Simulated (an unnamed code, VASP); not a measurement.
**Cross-check of Os (hcp) between VASP and the unnamed code**

One calculation is typed for both programs; each brings its own data sets. How far apart do they land? The cell is taken from a series of runs on this material, whose earlier steps may have relaxed, scaled, displaced or heated it; both programs get it as it stands.

Program: the unnamed code. Level of theory: plane waves, with VASP 6.6.1 beside it; B3LYP. Results are calculated unless marked as measured.

## 1. The structure

Symmetry: P6_3/mmc, No. 194, hexagonal system. Conventional cell: a = 2.728 Å, b = 2.728 Å, c = 4.309 Å, α = 90.00°, β = 90.00°, γ = 120.00°. Nearest to Os lie 12 Os at 2.67 to 2.73 Å.

## 2. The unnamed code: single point, B3LYP

The unnamed code runs on its default PAW (the set named soft_2) files.

With cell and atoms fixed, the geometry can't cause a difference; cores, projectors, grids and the points listed under the comparison can.

Input file input.yaml:

```yaml
crystal:
  lattice:
    - [2.7281517445, 0.0, 0.0]
    - [-1.3640758722, 2.3626487161, 0.0]
    - [0.0, 0.0, 4.3092182406]
  atoms:
    - { symbol: Os, position: [0.3333333333, 0.6666666667, 0.25] }
    - { symbol: Os, position: [0.6666666667, 0.3333333333, 0.75] }
basis:
  ecutwfc: 420
  xc_grid: 2
hamiltonian:
  xc: b3lyp
kpoints:
  mp_grid: { grid: [9, 9, 5] }
scf:
  occupations: { method: fermi_dirac, width: 0.05 }
  max_iter: 150
output:
  forces: true
  stress: true
checkpoint:
  write: "../Os.b3lyp.run"
  compress: false
  write_wavefunctions: false
  write_every: 100000
```

Run with:

```bash
dft run input.yaml --threads 8 --pin off --max-ram 13189MiB --backend cpu --events-out ev --progress --plain --runs-dir out
```

Numbers of over 12 decimals in the logs are rounded to 6 here.

Log:

```text
Warning: output.stress: scf.convergence.dr2_threshold = 1e-7 eV (the SCF's general default) is looser than the 2e-10 eV advised for a printed stress (1e-10 eV for each atom of the cell: 2). What an SCF threshold leaves in a stress goes as its square root, and in the free energy as the threshold itself, and one threshold admits the most on a small cell: [figures from the program's tests cut] Set scf.convergence.dr2_threshold to 2e-10 eV or tighter. The threshold is an SCF's pass mark: one that does not reach it within its budget of iterations ends unconverged, or closes short of it on a stop that the run arms, and scf.convergence.dr2_threshold's page says what that costs each kind of run
Warning: output.stress: scf.exx.energy_threshold = 1e-6 eV is looser than the 2e-8 eV advised for a stress under a hybrid functional (1e-8 eV for each atom of the cell: 2). Every SCF of the exchange loop can meet its threshold on dr2 while the loop round them stops early: no threshold on dr2 bounds what that leaves in the stress. Set scf.exx.energy_threshold to 2e-8 eV or tighter. The threshold is the loop's pass mark: a loop that does not reach it within its budget of cycles ends unconverged, and scf.exx.energy_threshold's page has the law
Engine: dft, x86_64-unknown-linux-gnu
Pseudopotentials: kind: paw
Pseudopotential: Os, paw, valence charge 16, recommended cutoff 420 eV (normal), Os.paw
Functional definition: B3LYP
  parameter a0 = 0.2
  parameter ax = 0.72
  parameter ac = 0.81
  exchange = (1 - a0 - ax)*slater_x + ax*b88_x + a0*exact_x
  correlation = (1 - ac)*vwn_rpa_c + ac*lyp_c
Crystal: 2 atoms, lattice volume = 27.776 Å³
Basis set: ecut = 420 eV, 537 PW (Γ), exchange–correlation on 40×40×60 points (8 copies of the dense FFT grid, shifted against one another)
Bands: 20, of which v1, the nominal top of the filled ones, is band 16 counted from 1 (15 counted from 0)
Symmetry: 24 space group operations
Space group: P63/mmc (ITA 194), of the structure as read, at distance tolerance 3.0e-5 Å
k-points: 36 of 405
Non-local potential: Os, projectors of the file, l = 0: 3, l = 1: 2, l = 2: 2, l = 3: 1
PAW form: soft (Blöchl's): semilocal exchange-correlation on the pseudo side does not see the compensation charge
PAW frozen core: Os, regenerated for the run's functional, and the local potential with it (the file was generated under x = pbe(κ = 0.804, μ = 0.219515), c = pbe(β = 0.066725))
PAW one-centre angular grid: Os, 590 points (default); XC on 64 Gauss nodes
Initial density: superposition of atomic densities (neutral atoms: chi_scale 0, normalization atom), corrected by the library's trained network
Initial wavefunctions: pseudopotential atomic-orbital guess
Functional: x = 0.1 slater + 0.9 b88, c = 0.19 vwn_rpa + 0.81 lyp, warm-up for x = 0.08 slater + 0.72 b88 + 0.2 exact, c = 0.19 vwn_rpa + 0.81 lyp
SCF iter   1: F=—  HF=-22796.244172 eV  |F-HF|=—  |Δ(HF+E_count)|=         —  Δρ=1.16e-2  dr2=1.66e-2  ethr=1.77e-3  ⟨swp⟩=5.0  Hψ=2655  notcnv=0
preconditioner: auto → none  [metal: Δε(μ)=0.020 eV  Ē_g=6.857 eV  σ=0.050 eV  W_gap=0.10  n_scr=8 (ndim 8)  ℏωp=28.2 eV  f_vac=0.000  D(μ)=1.14/eV (n_scr^D=8)  sad-step TF]
SCF iter   2: F=—  HF=-22796.248218 eV  |F-HF|=—  |Δ(HF+E_count)|=   4.05e-3  Δρ=7.16e-3  dr2=6.82e-3  ethr=5.19e-5  ⟨swp⟩=2.0  Hψ=1340  notcnv=0
iter 3 solved again at ethr=1.18e-7 eV; its pass at ethr=2.13e-5 eV (dr2=3.77e-5 eV) is discarded
SCF iter   3: F=—  HF=-22796.250131 eV  |F-HF|=—  |Δ(HF+E_count)|=   1.91e-3  Δρ=5.48e-4  dr2=3.74e-5  ethr=1.18e-7  ⟨swp⟩=2.6  Hψ=3103  notcnv=0
SCF iter   4: F=—  HF=-22796.250156 eV  |F-HF|=—  |Δ(HF+E_count)|=   2.49e-5  Δρ=1.54e-4  dr2=6.45e-6  ethr=1.17e-7  ⟨swp⟩=3.1  Hψ=1820  notcnv=0
SCF iter   5: F=—  HF=-22796.250154 eV  |F-HF|=—  |Δ(HF+E_count)|=   1.93e-6  Δρ=4.32e-5  dr2=5.20e-7  ethr=2.02e-8  ⟨swp⟩=3.0  Hψ=1581  notcnv=0
SCF iter   6: F=—  HF=-22796.250154 eV  |F-HF|=—  |Δ(HF+E_count)|=   1.71e-7  Δρ=5.90e-6  dr2=8.06e-9  ethr=1.62e-9  ⟨swp⟩=3.0  Hψ=1602  notcnv=0
SCF iter   7: F=-22796.250154 eV  HF=-22796.250154 eV  |F-HF|=9.09e-11  |Δ(HF+E_count)|=   2.47e-9  Δρ=8.02e-7  dr2=1.35e-10  ethr=2.52e-11  ⟨swp⟩=3.0  Hψ=1616  notcnv=0
SCF 1 converged in 7 iterations: F = -22796.250154 eV  dr2 = 1.35e-10
  greatest PAW one-centre occupation: 1.000 electrons in one spin orbital (limit 2), on the Os atom at site 1 (counted from 0), in its partial waves of l = 0
Initial density: handed on by an earlier stage of this run
Initial wavefunctions: those handed on with the density
Functional: x = 0.08 slater + 0.72 b88 + 0.2 exact, c = 0.19 vwn_rpa + 0.81 lyp
Frozen-core exchange: fock
[...]
SCF 6 converged in 6 iterations: F = -22794.294736 eV  dr2 = 8.84e-10
hybrid outer 1: dexx = +1.396e-4 eV, tail = 4.87e-8 eV
Frozen-core exchange: fock
SCF iter   1: F=—  HF=-22794.294738 eV  |F-HF|=—  |Δ(HF+E_count)|=         —  Δρ=1.72e-6  dr2=1.38e-8  ethr=7.22e-10  ⟨swp⟩=2.2  Hψ=1457  notcnv=0
preconditioner: auto → none  [insulator: Δε(μ)=0.170 eV  Ē_g=8.293 eV  σ=0.050 eV  W_gap=0.50  n_scr=8 (ndim 8)  ℏωp=28.2 eV  f_vac=0.000  D(μ)=0.47/eV (n_scr^D=2)]
SCF iter   2: F=-22794.294738 eV  HF=-22794.294738 eV  |F-HF|=5.82e-11  |Δ(HF+E_count)|=   3.24e-8  Δρ=1.22e-6  dr2=7.02e-9  ethr=1.00e-12  ⟨swp⟩=2.6  Hψ=1355  notcnv=0
SCF 7 converged in 2 iterations: F = -22794.294738 eV  dr2 = 7.02e-9
  Residual-converged pass: ⟨swp⟩=2.0  Hψ=931  notcnv=0  max |occ|·‖R‖ = 2.4e-6 eV (tolerance 2.4e-6 eV)  dr2=7.02e-9  dr2_onsite=7.58e-12  max |Δocc| = 2.8e-13
hybrid outer 2: dexx = +5.569e-8 eV, tail = 1.48e-8 eV, Δε = 8.06e-4 eV (about 4.14e-4 eV left of the loop's levels)
exact exchange: an outer loop of this run ended on a state whose frontier levels can be filled otherwise, and a further loop was made from that state with electrons moved between them. It converged no lower than the two loops' stops tell apart, in 8 SCF iterations, so its state is not used
Frozen-core exchange: fock
[...]
preconditioner: auto → none  [metal: Δε(μ)=0.136 eV  Ē_g=8.288 eV  σ=0.050 eV  W_gap=0.45  n_scr=8 (ndim 8)  ℏωp=28.2 eV  f_vac=0.000  D(μ)=0.45/eV (n_scr^D=2)]
[...]
SCF iter  16: F=-22794.294628 eV  HF=-22794.294628 eV  |F-HF|=1.74e-8  |Δ(HF+E_count)|=   3.02e-6  Δρ=2.39e-5  dr2=2.44e-6  ethr=4.70e-12  ⟨swp⟩=3.7  Hψ=1942  notcnv=0
SCF iter  17: F=-22794.294640 eV  HF=-22794.294640 eV  |F-HF|=8.08e-9  |Δ(HF+E_count)|=   1.17e-5  Δρ=7.90e-6  dr2=2.68e-6  ethr=4.70e-12  ⟨swp⟩=4.2  Hψ=2257  notcnv=0
SCF iter  18: F=-22794.294664 eV  HF=-22794.294664 eV  |F-HF|=7.80e-8  |Δ(HF+E_count)|=   2.38e-5  Δρ=1.97e-5  dr2=3.15e-6  ethr=4.70e-12  ⟨swp⟩=4.6  Hψ=2357  notcnv=0
SCF iter  19: F=-22794.294690 eV  HF=-22794.294690 eV  |F-HF|=7.64e-7  |Δ(HF+E_count)|=   2.66e-5  Δρ=6.29e-5  dr2=2.41e-6  ethr=4.70e-12  ⟨swp⟩=5.0  Hψ=2822  notcnv=0
SCF iter  20: F=-22794.294691 eV  HF=-22794.294692 eV  |F-HF|=4.65e-7  |Δ(HF+E_count)|=   1.54e-6  Δρ=5.06e-5  dr2=1.38e-6  ethr=4.70e-12  ⟨swp⟩=4.0  Hψ=2195  notcnv=0
SCF iter  21: F=-22794.294693 eV  HF=-22794.294693 eV  |F-HF|=1.13e-7  |Δ(HF+E_count)|=   7.50e-7  Δρ=2.54e-5  dr2=3.66e-7  ethr=4.70e-12  ⟨swp⟩=5.0  Hψ=2812  notcnv=0
SCF 8 stopped early in 21 iterations: F = -22794.294693 eV  dr2 = 3.66e-7
hybrid outer 1: dexx = +2.802e-3 eV, tail = 8.44e-6 eV
Frozen-core exchange: fock
SCF iter   1: F=—  HF=-22794.294734 eV  |F-HF|=—  |Δ(HF+E_count)|=         —  Δρ=3.44e-5  dr2=9.20e-7  ethr=2.77e-8  ⟨swp⟩=2.1  Hψ=1444  notcnv=0
preconditioner: auto → none  [insulator: Δε(μ)=0.180 eV  Ē_g=8.293 eV  σ=0.050 eV  W_gap=0.53  n_scr=8 (ndim 8)  ℏωp=28.2 eV  f_vac=0.000  D(μ)=0.48/eV (n_scr^D=2)]
SCF iter   2: F=—  HF=-22794.294736 eV  |F-HF|=—  |Δ(HF+E_count)|=   1.60e-6  Δρ=1.75e-5  dr2=4.73e-7  ethr=5.14e-10  ⟨swp⟩=2.7  Hψ=1348  notcnv=0
SCF iter   3: F=—  HF=-22794.294738 eV  |F-HF|=—  |Δ(HF+E_count)|=   2.05e-6  Δρ=3.95e-6  dr2=5.44e-8  ethr=9.42e-11  ⟨swp⟩=3.0  Hψ=1868  notcnv=0
SCF iter   4: F=-22794.294738 eV  HF=-22794.294738 eV  |F-HF|=2.55e-10  |Δ(HF+E_count)|=   2.33e-7  Δρ=1.62e-6  dr2=7.96e-10  ethr=1.03e-11  ⟨swp⟩=3.1  Hψ=1789  notcnv=0
SCF 9 converged in 4 iterations: F = -22794.294738 eV  dr2 = 7.96e-10
  Residual-converged pass: ⟨swp⟩=2.5  Hψ=1235  notcnv=0  max |occ|·‖R‖ = 8.5e-7 eV (tolerance 8.5e-7 eV)  dr2=7.96e-10  dr2_onsite=1.24e-11  max |Δocc| = 4.3e-13
hybrid outer 2: dexx = +1.536e-5 eV, tail = 3.12e-8 eV, Δε = 1.13e-2 eV (about 1.38e-3 eV left of the loop's levels)
exact exchange: an outer loop of this run ended on a state whose frontier levels can be filled otherwise, and a further loop was made from that state with electrons moved between them. It converged no lower than the two loops' stops tell apart, in 25 SCF iterations, so its state is not used
at 8 of the mixer's solves, all of them in the SCFs whose states led to this one, it left a direction of its history that read negative out of its fit and stepped the other way along it
hybrid SCF converged: 4 outer / 28 inner (+7 warm-up), last move |dexx| = 1.24e-6 eV, tail = 2.91e-9 eV
Stability not checked: this state was not tested for a lower state beside it, because the functional holds exact exchange (a hybrid, or Hartree-Fock), whose exchange loop this test does not read (fock_operator; see scf.lower_state_search)
Free energy (F): -22794.294738 eV
Frozen-core exchange: fock
Harris-Foulkes:  -22794.294738 eV  (|F-HF|=1.31e-10)
Internal energy: -22794.290900 eV  (E = F + TS)
E sigma→0 (E₀):  -22794.292819 eV
Entropy (-TS):   -0.003838 eV (-1.919 meV/atom)
Fermi energy:    26.590462 eV
--- Per-component energies (eV) ---
  E_band       = -178.822317
  E_kinetic    = 1126.406491
  E_local      = -1552.731431  (includes V_loc(G=0)·N_el)
  E_nonlocal   = -1.288151
  E_hartree    = 648.247371
  E_xc         = -433.896331
  E_vxc        = -459.545880  (∫ρ·V_xc dr)
  E_exx        = -92.258209  (= α·E_x^exact, valence–valence)
  E_paw        = -18056.644090  (= ΣΔE_a)
  E_vpaw       = -403.640956  (= ΣTr[D̂ρ^β])
  E_aug_tail   = -0.000190  (compensation charges beyond the density's cutoff)
  E_ewald      = -4428.575205
  E_core_change = -3.551155  (= ΣΔE_core)
  E_smearing   = -0.003838  (= −TS)
  E_closure    = -0.000000  (closes the sum)
  Σ components = -22794.294738   (vs F -22794.294738, Δ=0.00e0)
--- Forces (eV/Å), atoms counted from 1 ---
  atom   1  Os    -0.00000000     0.00000000     0.00000000
  atom   2  Os     0.00000000    -0.00000000     0.00000000
  max |Σ_I F_I| component: 1.85e-17 eV/Å
--- Stress (GPa, compression-positive) ---
       14.338828      -0.000000       0.000000
       -0.000000      14.338828       0.000000
        0.000000       0.000000      14.133797
  P = ⅓ Tr σ = 14.2705 GPa (142.705 kbar)
--- Band table (eV; the first three rows and the last of 36) ---
  k-point 0: bands = [... 12 lower, 22.7628, 23.3786, 23.3786, 24.0912, 24.0912, 26.2703, 28.5610]
  k-point 1: bands = [... 12 lower, 22.4865, 23.0455, 23.0455, 24.7299, 24.9574, 24.9574, 28.5965]
  k-point 2: bands = [... 12 lower, 22.0944, 22.4439, 22.4439, 22.5617, 26.8158, 26.8158, 28.1613]
  k-point 35: bands = [... 12 lower, 22.2152, 22.2152, 24.2019, 25.0646, 28.5365, 28.5365, 35.0744]
  guard bands above this table: 1 of the run's 20 bands, where the rule asks 2: the bands that hold charge and the lowest empty level above them stay in the table. The solve was not asked for them (output.publish_guard_bands: true or output.eigenvalues: true publishes all)
```

It took 56 s on 8 threads of AMD EPYC 7R43 (Zen 3), shared host.

The run ends at a pressure of 14.27 GPa.

(Continued in part 2 of 2.)

[Lines on the potential files, build, host, timing and source positions are cut from VASP's logs without a mark.]

[Logs are printed without paths, hosts, clocks, repeated set-up lines and the standing remarks that a program may print on its own settings, such as how far it seeks lower states.]

[Hosts, paths, dates, database ids (printed as entryN), source tags and the programs' standing remarks are cut or masked in the printed files.]

[VASP runs that did not converge can be left out without a line of their own.]
